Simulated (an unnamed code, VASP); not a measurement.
# Ir (fcc): VASP beside the unnamed code, part 2 of 2

Wanted: the spread between two codes on one cell, functional and k mesh. The cell is taken from a series of runs on this material, whose earlier steps may have relaxed, scaled, displaced or heated it; both programs get it as it stands.

VASP 6.6.1 and the unnamed code.

So far. Step 2 (unnamed code: single point, B3LYP): The run ends at a pressure of 16.18 GPa.

## Step 3: VASP: single point, B3LYP

Level of this step: B3LYP; plane waves and PAW (Ir) (VASP).

The same cell, functional (in two slightly different forms), mesh and smearing now go to VASP, with its own data sets.

Lines of VASP's logs that name or quote its potential files are left out.

The run reads the wave functions of an earlier VASP run, which isn't shown here.

INCAR reads:

```
SYSTEM = Ir
PREC = Accurate
ENCUT = 400
EDIFF = 1E-06
NELM = 100
ISMEAR = -1
SIGMA = 0.05
LREAL = .FALSE.
ALGO = Normal
LHFCALC = .TRUE.
AEXX = 0.2
GGA = B3
AGGAX = 0.72
AGGAC = 0.81
ALDAC = 0.19
LASPH = .TRUE.
NBANDS = 10
PRECFOCK = Fast
LORBIT = 11
LWAVE = .FALSE.
LCHARG = .FALSE.
KPAR = 8
ISIF = 2
```

POSCAR reads:

```
Ir
1.0
    0.0000000000      1.9149845018      1.9149845018
    1.9149845018      0.0000000000      1.9149845018
    1.9149845018      1.9149845018      0.0000000000
Ir
1
Direct
    0.0000000000      0.0000000000      0.0000000000
```

KPOINTS reads:

```
Automatic mesh
0
Gamma
10 10 10
0 0 0
```

Potentials, in the order of the species: Ir (PBE family, release 64).

On the command line:

```
$ mpirun -np 8 vasp_std
```

Numbers of over 12 decimals in the logs are rounded to 6 here.

What it wrote:

```text
[banner, memory and clock lines left out]
running    8 mpi-ranks, on    1 nodes
 distrk:  each k-point on    1 cores,    8 groups
 distr:  one band on    1 cores,    1 groups

 POSCAR found type information on POSCAR Ir
 POSCAR found :  1 types and       1 ions
|                                                                             |
|           W    W    AA    RRRRR   N    N  II  N    N   GGGG   !!!           |
|           W    W   A  A   R    R  NN   N  II  NN   N  G    G  !!!           |
|           W    W  A    A  R    R  N N  N  II  N N  N  G       !!!           |
|           W WW W  AAAAAA  RRRRR   N  N N  II  N  N N  G  GGG   !            |
|           WW  WW  A    A  R   R   N   NN  II  N   NN  G    G                |
|           W    W  A    A  R    R  N    N  II  N    N   GGGG   !!!           |
|                                                                             |
|     For optimal performance we recommend to set                             |
|       NCORE = 2 up to number-of-cores-per-socket                            |
|     NCORE specifies how many cores store one orbital (NPAR=cpu/NCORE).      |
|     This setting can greatly improve the performance of VASP for DFT.       |
|     The default, NCORE=1 might be grossly inefficient on modern             |
|     multi-core architectures or massively parallel machines. Do your        |
|     Unfortunately you need to use the default for GW and RPA                |
|     calculations (for HF NCORE is supported but not extensively tested      |
|     yet).                                                                   |
|                                                                             |

|                                                                             |
|               ----> ADVICE to this user running VASP <----                  |
|                                                                             |
|     You enforced a specific xc type in the INCAR file but a different       |
|     [... a line on the potential file left out ...]
|     I HOPE YOU KNOW WHAT YOU ARE DOING!                                     |
|                                                                             |

 LDA part: xc-table for (Slater(with rela. corr.)+VWN3), standard interpolation
 found WAVECAR, reading the header
 POSCAR, INCAR and KPOINTS ok, starting setup
 FFT: planning ... GRIDC
 FFT: planning ... GRID_SOFT
 FFT: planning ... GRID
 reading WAVECAR
 the WAVECAR file was read successfully
 initial charge from wavefunction
 entering main loop
       N       E                     dE             d eps       ncg     rms          rms(c)
DAV:   1    -0.924640833529E+01   -0.92464E+01   -0.25645E-01  1114   0.387E+00    0.687E-01
DAV:   2    -0.925535564717E+01   -0.89473E-02   -0.13409E-02   988   0.103E+00    0.421E-01
DAV:   3    -0.925990333205E+01   -0.45477E-02   -0.32990E-03  1078   0.543E-01    0.267E-01
DAV:   4    -0.926168260228E+01   -0.17793E-02   -0.10396E-03  1104   0.250E-01    0.173E-01
DAV:   5    -0.926172517859E+01   -0.42576E-04   -0.11544E-04  1148   0.766E-02    0.111E-01
DAV:   6    -0.926173345288E+01   -0.82743E-05   -0.12840E-05   990   0.234E-02    0.684E-02
DAV:   7    -0.926173647086E+01   -0.30180E-05   -0.24575E-06   964   0.121E-02    0.416E-02
DAV:   8    -0.926173787042E+01   -0.13996E-05   -0.71245E-07   624   0.751E-03    0.252E-02
DAV:   9    -0.926173852418E+01   -0.65377E-06   -0.26055E-07   484   0.472E-03
   1 F= -.92617385E+01 E0= -.92610461E+01  d E =-.138491E-02
```

OUTCAR, selected parts (step 3):

```text
ion  position               nearest neighbor table
   1  0.000  0.000  0.000-

  LATTYP: Found a face centered cubic cell.
 ALAT       =     3.8299690036

 Subroutine GETGRP returns: Found 48 space group operations
 (whereof 48 operations were pure point group operations)

The static configuration has the point symmetry O_h .

 Found     47 irreducible k-points:

   k-points           NKPTS =     47   k-points in BZ     NKDIM =   1000   number of bands    NBANDS=     10

   dimension x,y,z NGX =    18 NGY =   18 NGZ =   18
   dimension x,y,z NGXF=    36 NGYF=   36 NGZF=   36

   ENCUT  =  400.0 eV  29.40 Ry    5.42 a.u.   4.42  4.42  4.42*2*pi/ulx,y,z

   NELECT =       9.0000    total number of electrons

 k-points in reciprocal lattice and weights: Automatic mesh
   0.00000000  0.00000000  0.00000000       0.001
   0.10000000  0.00000000  0.00000000       0.008
   0.20000000  0.00000000  0.00000000       0.008
   0.30000000  0.00000000  0.00000000       0.008
   0.40000000  0.00000000  0.00000000       0.008
   0.50000000  0.00000000  0.00000000       0.004
   0.10000000  0.10000000  0.00000000       0.006
   0.20000000  0.10000000  0.00000000       0.024
   0.30000000  0.10000000  0.00000000       0.024
[...]
-0.30000000  0.40000000  0.20000000       0.024
  -0.30000000  0.50000000  0.20000000       0.012

  exchange ACFDT corr.  =         0.00000000  see jH, gK, PRB 81, 115126

 average (electrostatic) potential at core
       1 -44.4231

 E-fermi :  10.5131

 k-point     1 :       0.0000    0.0000    0.0000
  band No.  band energies     occupation
    ...
      2       5.8261      2.00000
      3       5.8261      2.00000
      4       5.8261      2.00000
      5       8.4791      2.00000
      6       8.4791      2.00000
      7      26.4278      0.00000
      8      32.1883      0.00000
      9      32.1883      0.00000
     10      32.1883      0.00000

 k-point     2 :       0.1000    0.0000    0.0000
  band No.  band energies     occupation
    ...
      2       5.6053      2.00000
      3       6.0347      2.00000
      4       6.0347      2.00000
      5       8.3840      2.00000
      6       8.3840      2.00000
      7      27.2004      0.00000
      8      30.2956      0.00000
      9      32.9400      0.00000
     10      32.9400      0.00000

 k-point     3 :       0.2000    0.0000    0.0000
  band No.  band energies     occupation
    ...
      2       5.3091      2.00000
      3       6.3115      2.00000
      4       6.3115      2.00000
      5       8.5347      2.00000
      6       8.5347      2.00000
      7      27.3835      0.00000
      8      28.8579      0.00000
      9      34.9680      0.00000
     10      34.9680      0.00000

  Total        1.7972911      1.7972911      1.7972911      0.0000000      0.0000000      0.0000000
  in kB      205.0232992    205.0232992    205.0232992      0.0000000      0.0000000      0.0000000
  external PRESSURE =     205.0232992 kB  Pullay stress =       0.0000000 kB

  energy-cutoff  :      400.00
  volume of cell :       14.05
      direct lattice vectors                 reciprocal lattice vectors
     0.000000000  1.914984502  1.914984502    -0.261098719  0.261098719  0.261098719
     1.914984502  0.000000000  1.914984502     0.261098719 -0.261098719  0.261098719
     1.914984502  1.914984502  0.000000000     0.261098719  0.261098719 -0.261098719

 POSITION                                       TOTAL-FORCE (eV/Angst)
 -----------------------------------------------------------------------------------
      0.00000      0.00000      0.00000        -0.000000     -0.000000     -0.000000
 -----------------------------------------------------------------------------------
    total drift:                                0.000000      0.000000      0.000000

  FREE ENERGIE OF THE ION-ELECTRON SYSTEM (eV)
  ---------------------------------------------------
  free  energy   TOTEN  =        -9.2617385242 eV

  energy  without entropy=       -9.2603536153  energy(sigma->0) =       -9.26104607

 total charge
# of ion       s       p       d       tot
------------------------------------------
    1        0.683   0.728   7.070   8.482

[... 3 further parts left out ...]
```

The k-mesh is coarse for a metal.

The run ends at a pressure of 20.50 GPa.

## Step 4: Side by side

Known differences besides the potentials themselves: exact exchange at q = 0 is treated differently, which shows on coarse meshes; VASP keeps PBE cores, the unnamed code makes them for the functional; the data sets hold 17 valence electrons in the unnamed code (on its PAW soft_1 files) and 9 in VASP; the cutoff is 420 eV in the unnamed code and 400 eV in VASP; VASP's log shows a relativistic correction to its local exchange, the unnamed code's none; VASP takes a coarser grid for exact exchange (PRECFOCK = Fast). Total energies have different zeros and are not compared.

Compared:

```
      quantity  unnamed  VASP  difference
pressure (GPa)   16.18  20.50       -4.32
```

## Step 5: What came out

```json
{
  "difference in pressure (single point, B3LYP)": "-4.3 GPa"
}
```

**Reading.** The difference in pressure is -4.3 GPa (single point, B3LYP), beyond the 1 GPa picked in this series as the mark of a large difference. The data sets hold unlike numbers of valence electrons (17 in the unnamed code and 9 in VASP), so part of the differences may come from the potentials. What causes the difference of the single point, B3LYP pair stays open here. Such differences can come from data sets, numerical settings and the points named under the comparisons, not from the functional's error against experiment.

[Lines on the potential files, build, host, timing and source positions are cut from VASP's logs without a mark.]

[Logs are printed without paths, hosts, clocks, repeated set-up lines and the standing remarks that a program may print on its own settings, such as how far it seeks lower states.]

[Hosts, paths, dates, database ids (printed as entryN), source tags and the programs' standing remarks are cut or masked in the printed files.]

[VASP runs that did not converge can be left out without a line of their own.]
